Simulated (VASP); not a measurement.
# Mg2TeS (P1) in VASP: further runs

Mg2TeS is run at these levels: PBEsol; tasks: single point.

All numbers are computed with VASP 6.6.1; they aren't measurements. Logs are shortened: lines on timing, memory, paths and dates and some standing lists are left out, and cuts for length are marked.

### 1 The cell of the first run

The typed cell holds 8 atoms: a = 7.508 Å, b = 7.508 Å, c = 15.016 Å, α = 33.37°, β = 33.37°, γ = 33.37°.

### 2 Single point, PBEsol

INCAR reads:

```
SYSTEM = Mg2TeS
PREC = Accurate
ENCUT = 520
EDIFF = 1E-6
ISMEAR = -1
SIGMA = 0.01
LREAL = .FALSE.
LASPH = .TRUE.
NELM = 120
ALGO = Normal
ISIF = 2
LWAVE = .FALSE.
LCHARG = .FALSE.
GGA = PS
NBANDS = 26
GGA_COMPAT = .FALSE.
```

KPOINTS reads:

```
Automatic mesh
0
G
  2 2 1
  0 0 0
```

POSCAR reads:

```
Mg2TeS
1.0
    7.5078170000      0.0000000000      0.0000000000
    6.2703310000      4.1291960000      0.0000000000
   12.5406630000      3.7583320000      7.3536370000
Mg Te S
4 2 2
Direct
    0.9985811830      0.9809203774      0.4960896220
    0.5137916996      0.5018613048      0.2571636321
    0.9868610743      0.9807985723      1.0044036713
    0.5048970874      0.5186940528      0.7541461456
    0.1220223772      0.1250330004      0.0606615475
    0.1238805929      0.1257584675      0.5609271983
    0.6322878990      0.6225505546      0.3085407942
    0.6260119554      0.6287662594      0.8124835371
```

Potentials or basis: VASP PAW PBE potentials, release 64 (Mg, Te, S).

Launch:

```sh
$ cat potpaw_PBE.64/Mg/POTCAR potpaw_PBE.64/Te/POTCAR potpaw_PBE.64/S/POTCAR > POTCAR
$ mpirun -np 1 vasp_std > vasp.out
```

OUTCAR:

```text
SYSTEM = Mg2TeS
   PREC = Accurate
   ENCUT = 520
   EDIFF = 1E-6
   ISMEAR = -1
   LREAL = .FALSE.
   LASPH = .TRUE.
   NELM = 120
   ISIF = 2
   GGA = PS

 ion  position               nearest neighbor table
   1  0.999  0.981  0.496-   8 2.56   7 2.59   7 2.62   6 2.83
   2  0.514  0.502  0.257-   7 2.42   6 2.71   5 2.72   5 2.77
   3  0.987  0.981  0.004-   7 2.51   8 2.60   8 2.63   5 2.78
   4  0.505  0.519  0.754-   8 2.46   6 2.71   5 2.75   6 2.76
   5  0.122  0.125  0.061-   2 2.72   4 2.75   2 2.77   3 2.78
   6  0.124  0.126  0.561-   2 2.71   4 2.71   4 2.76   1 2.83
   7  0.632  0.623  0.309-   2 2.42   3 2.51   1 2.59   1 2.62
   8  0.626  0.629  0.812-   4 2.46   1 2.56   3 2.60   3 2.63

  LATTYP: Found a base centered monoclinic cell.
 ALAT       =    14.3835886314
 B/A-ratio  =     0.2996916649
 C/A-ratio  =     0.5190811563
 COS(beta)  =    -0.1730269854

  Lattice vectors:

 A1 = (   7.5078170000,   0.0000000000,   0.0000000000)
 A2 = (   6.2703310000,   4.1291960000,   0.0000000000)
 A3 = (  -1.2374850000,  -0.3708640000,   7.3536370000)

Analysis of symmetry for initial positions (statically):
=====================================================================
 Subroutine PRICEL returns:
 Original cell was already a primitive cell.

 Routine SETGRP: Setting up the symmetry group for a
 base centered monoclinic supercell.

 Subroutine GETGRP returns: Found  1 space group operations
 (whereof  1 operations were pure point group operations)
 out of a pool of  4 trial point group operations.

The static configuration has the point symmetry C_1 .

Analysis of symmetry for dynamics (positions and initial velocities):
=====================================================================
 Subroutine PRICEL returns:
 Original cell was already a primitive cell.

 Routine SETGRP: Setting up the symmetry group for a
 base centered monoclinic supercell.

 Subroutine GETGRP returns: Found  1 space group operations
 (whereof  1 operations were pure point group operations)
 out of a pool of  4 trial point group operations.

The dynamic configuration has the point symmetry C_1 .

 Subroutine INISYM returns: Found  1 space group operations
 (whereof  1 operations are pure point group operations),
 and found     1 'primitive' translations

----------------------------------------------------------------------------------------

                                     Primitive cell

  volume of cell :     227.9719

  direct lattice vectors                    reciprocal lattice vectors
     7.507817000  0.000000000  0.000000000     0.133194509 -0.202260600 -0.123773443
     6.270331000  4.129196000  0.000000000     0.000000000  0.242177896 -0.123773438
    12.540663000  3.758332000  7.353637000     0.000000000  0.000000000  0.135987131

  length of vectors
     7.507817000  7.507816624 15.015634020     0.271974250  0.271974259  0.135987131

  position of ions in fractional coordinates (direct lattice)
     0.998581183  0.980920377  0.496089622
     0.513791700  0.501861305  0.257163632
     0.986861074  0.980798572  0.004403671
     0.504897087  0.518694053  0.754146146
     0.122022377  0.125033000  0.060661547
     0.123880593  0.125758467  0.560927198
     0.632287899  0.622550555  0.308540794
     0.626011955  0.628766259  0.812483537

  ion indices of the primitive-cell ions
   primitive index   ion index
                 1           1
                 2           2
                 3           3
                 4           4
                 5           5
                 6           6
                 7           7
                 8           8

----------------------------------------------------------------------------------------

 KPOINTS: Automatic mesh

Automatic generation of k-mesh.
 Grid dimensions read from file:
 generate k-points for:    2    2    1

 Generating k-lattice:

  Cartesian coordinates                     Fractional coordinates (reciprocal lattice)
     0.066597255 -0.101130300 -0.061886721     0.500000000  0.000000000  0.000000000
     0.000000000  0.121088948 -0.061886719     0.000000000  0.500000000 -0.000000000
     0.000000000  0.000000000  0.135987131     0.000000000  0.000000000  1.000000000

  Length of vectors
     0.135987125  0.135987129  0.135987131

  Shift w.r.t. Gamma in fractional coordinates (k-lattice)
     0.000000000  0.000000000  0.000000000

 -----------------------------------------------------------------------------
|                                                                             |
|           W    W    AA    RRRRR   N    N  II  N    N   GGGG   !!!           |
|           W    W   A  A   R    R  NN   N  II  NN   N  G    G  !!!           |
|           W    W  A    A  R    R  N N  N  II  N N  N  G       !!!           |
|           W WW W  AAAAAA  RRRRR   N  N N  II  N  N N  G  GGG   !            |
|           WW  WW  A    A  R   R   N   NN  II  N   NN  G    G                |
|           W    W  A    A  R    R  N    N  II  N    N   GGGG   !!!           |
|                                                                             |
|     Your reciprocal lattice and k-lattice belong to different lattice       |
|     classes:                                                                |
|                                                                             |
|        The reciprocal lattice is base-centered monoclinic,                  |
|        whereas your k-lattice is rhombohedral (trigonal).                   |
|                                                                             |
|     Results are often still useful ...                                      |
|                                                                             |
 -----------------------------------------------------------------------------

 Subroutine IBZKPT returns following result:
 ===========================================

 Found      4 irreducible k-points:

 Following reciprocal coordinates:
            Coordinates               Weight
  0.000000  0.000000  0.000000      1.000000
  0.500000  0.000000 -0.000000      1.000000
  0.000000  0.500000 -0.000000      1.000000
  0.500000  0.500000 -0.000000      1.000000
   k-points           NKPTS =      4   k-points in BZ     NKDIM =      4   number of bands    NBANDS=     26
   number of dos      NEDOS =    301   number of ions     NIONS =      8
   total plane-waves  NPLWV = 351232
   dimension x,y,z NGX =    56 NGY =   56 NGZ =  112
   dimension x,y,z NGXF=   112 NGYF=  112 NGZF=  224
   ions per type =               4   2   2
   NGX,Y,Z   is equivalent  to a cutoff of  12.40, 12.40, 12.40 a.u.
   NGXF,Y,Z  is equivalent  to a cutoff of  24.80, 24.80, 24.80 a.u.
 SYSTEM =  Mg2TeS
   PREC   = accura    normal or accurate (medium, high low for compatibility)
   ISTART =      0    job   : 0-new  1-cont  2-samecut
   ICHARG =      2    charge: 1-file 2-atom 10-const
   ISPIN  =      1    spin polarized calculation?
   LNONCOLLINEAR =      F non collinear calculations
   LSORBIT =      F    spin-orbit coupling
   LASPH  =      T    aspherical Exc in radial PAW
   ENCUT  =  520.0 eV  38.22 Ry    6.18 a.u.  13.96 13.96 27.92*2*pi/ulx,y,z
   NELM   =    120;   NELMIN=  2; NELMDL= -5     # of ELM steps
   EDIFF  = 0.1E-05   stopping-criterion for ELM
   LREAL  =      F    real-space projection
   EDIFFG = 0.1E-04   stopping-criterion for IOM
   NSW    =      0    number of steps for IOM
   IBRION =     -1    ionic relax: 0-MD 1-quasi-New 2-CG
   NFREE  =      0    steps in history (QN), initial steepest desc. (CG)
   ISIF   =      2    stress and relaxation
   ISYM   =      2    0-nonsym 1-usesym 2-fastsym
   POTIM  = 0.5000    time-step for ionic-motion
   TEBEG  =    0.0;   TEEND  =   0.0 temperature during run
   PSTRESS=    0.0 pullay stress
   NELECT =      32.0000    total number of electrons
   NUPDOWN=      -1.0000    fix difference up-down
   EMIN   =  10.00;   EMAX   =-10.00  energy-range for DOS
   EFERMI =   0.00;   METHOD = LEGACY
   ISMEAR =    -1;   SIGMA  =   0.01  broadening in eV -4-tet -1-fermi 0-gaus
   EFERMI_NEDOS =   21; number of points for ismear=-14 and -15
   IALGO  =     38    algorithm
   IMIX   =      4    mixing-type and parameters
     AMIX     =   0.40;   BMIX     =  1.00
     AMIX_MAG =   1.60;   BMIX_MAG =  1.00
  volume/ion in A,a.u.               =      28.50       192.30
  Fermi-wavevector in a.u.,A,eV,Ry     =   0.850807  1.607792  9.848883  0.723872
  Thomas-Fermi vector in A             =   1.966842
   LORBIT       =      0    0 simple, 1 ext, 2 COOP (PROOUT), +10 PAW based schemes
   GGA     = PS    functional components
   LHFCALC =     F    Hartree Fock is set to
   AEXX    =    0.0000 exact exchange contribution
   IVDW    =     0    specifies the selected vdW correction
   LEPSILON=     F    determine dielectric tensor
   LRPA    =     F    only Hartree local field effects (RPA)
 non-spin polarized calculation
  energy-cutoff  :      520.00
  volume of cell :      227.97
 maximum number of plane-waves:      6142
 NGX is ok and might be reduce to    56
   NGX = 27   NGY = 27   NGZ = 55

 number of electron      32.0000001 magnetization

 Free energy of the ion-electron system (eV)
  ---------------------------------------------------
  ext. energy  EPLUGINS =         0.00000000
  ---------------------------------------------------
  free energy    TOTEN  =       -29.21418009 eV

  energy without entropy =      -29.21418009  energy(sigma->0) =      -29.21418009

 E-fermi :   2.5905     XC(G=0):  -8.1455

 val. band max:        2.3468886342   @ k =   0.0000   0.0000   0.0000
 cond. band min:       3.6430572148   @ k =   0.0000   0.0000   0.0000
 fundamental gap:      1.2961685806
 Fermi energy:         2.5904515297

 k-point     1 :       0.0000    0.0000    0.0000
  band No.  band energies     occupation
      1      -9.8111      2.00000
      2      -9.4349      2.00000
      3      -7.9261      2.00000
      4      -7.3795      2.00000
      5      -1.7600      2.00000
      6      -1.5581      2.00000
[... 18 lines left out ...]
     25       7.9520      0.00000
     26       7.9984      0.00000

 k-point     2 :       0.5000    0.0000   -0.0000
  band No.  band energies     occupation
      1      -9.5551      2.00000
      2      -9.3705      2.00000
      3      -7.4030      2.00000
      4      -7.3468      2.00000
      5      -1.7800      2.00000
      6      -1.4977      2.00000
[... 18 lines left out ...]
     25       7.8370      0.00000
     26       8.1243      0.00000

 k-point     3 :       0.0000    0.5000   -0.0000
  band No.  band energies     occupation
      1      -9.5550      2.00000
      2      -9.3706      2.00000
      3      -7.4026      2.00000
      4      -7.3472      2.00000
      5      -1.8039      2.00000
      6      -1.4750      2.00000
[... 18 lines left out ...]
     25       7.8670      0.00000
     26       8.1315      0.00000

 k-point     4 :       0.5000    0.5000   -0.0000
  band No.  band energies     occupation
      1      -9.7827      2.00000
      2      -9.4332      2.00000
      3      -8.0079      2.00000
      4      -7.3653      2.00000
      5      -1.8441      2.00000
      6      -1.3889      2.00000
[... 18 lines left out ...]
     25       8.0403      0.00000
     26       8.1418      0.00000

------------------------ aborting loop because EDIFF is reached ----------------------------------------

  FORCE on cell =-STRESS in cart. coord.  units (eV):
  Direction    XX          YY          ZZ          XY          YZ          ZX
  --------------------------------------------------------------------------------------
  -------------------------------------------------------------------------------------
  Total       -2.3414041      1.8344441      2.4668739     -1.3252954     -0.2698580     -1.1404206
  in kB      -16.4552921     12.8923979     17.3370886     -9.3141214     -1.8965508     -8.0148295
  external PRESSURE =       4.5913982 kB  Pullay stress =       0.0000000 kB

 VOLUME and BASIS-vectors are now :
 -----------------------------------------------------------------------------
  energy-cutoff  :      520.00
  volume of cell :      227.97
      direct lattice vectors                 reciprocal lattice vectors
     7.507817000  0.000000000  0.000000000     0.133194509 -0.202260600 -0.123773443
     6.270331000  4.129196000  0.000000000     0.000000000  0.242177896 -0.123773438
    12.540663000  3.758332000  7.353637000     0.000000000  0.000000000  0.135987131

 POSITION                                       TOTAL-FORCE (eV/Angst)
 -----------------------------------------------------------------------------------
     19.86915      5.91488      3.64806         0.032733      0.071058      0.010049
     10.22929      3.03879      1.89109        -0.197450      0.078581     -0.199699
     13.61433      4.06646      0.03238        -0.044845      0.025648     -0.330651
     16.50055      4.97612      5.54572         0.045405     -0.112354      0.068052
      2.46086      0.74427      0.44608         0.098968     -0.099946      0.037704
      8.75302      2.62743      4.12485        -0.174778      0.046000      0.048897
     12.52001      3.73023      2.26890         0.217078      0.034794      0.277697
     18.83164      5.64988      5.97471         0.022888     -0.043781      0.087950
 -----------------------------------------------------------------------------------
    total drift:                                0.000331      0.000064      0.000063

  FREE ENERGIE OF THE ION-ELECTRON SYSTEM (eV)
  ---------------------------------------------------
  free  energy   TOTEN  =       -29.2141800886 eV

  energy  without entropy=      -29.2141800886  energy(sigma->0) =      -29.21418009
```

Wall time 68 s (1 thread of Intel Xeon Platinum 8375C at 2.90GHz (Ice Lake), shared host); peak memory 0.64 GiB.

Results:

| Quantity | Value |
| --- | --- |
| Free energy | -29.2142 eV |
| Pressure | 0.5 GPa |
| Largest force | 0.354 eV/Å |
| Band gap on the k mesh | 1.30 eV |

Forces in eV/Å, atoms in the order of the input:
```
Mg   0.033  0.071  0.010
Mg  -0.197  0.079 -0.200
Mg  -0.045  0.026 -0.331
Mg   0.045 -0.112  0.068
Te   0.099 -0.100  0.038
Te  -0.175  0.046  0.049
S    0.217  0.035  0.278
S    0.023 -0.044  0.088
```

Caveat: the k points lie up to 0.85 Å⁻¹ apart, too coarse for converged energies, forces and pressures; the PAW data sets were made with another functional, which shifts forces and pressure a little; spin-orbit coupling is left out, which moves the levels of the heavy elements.

[end of part 1 of 2]
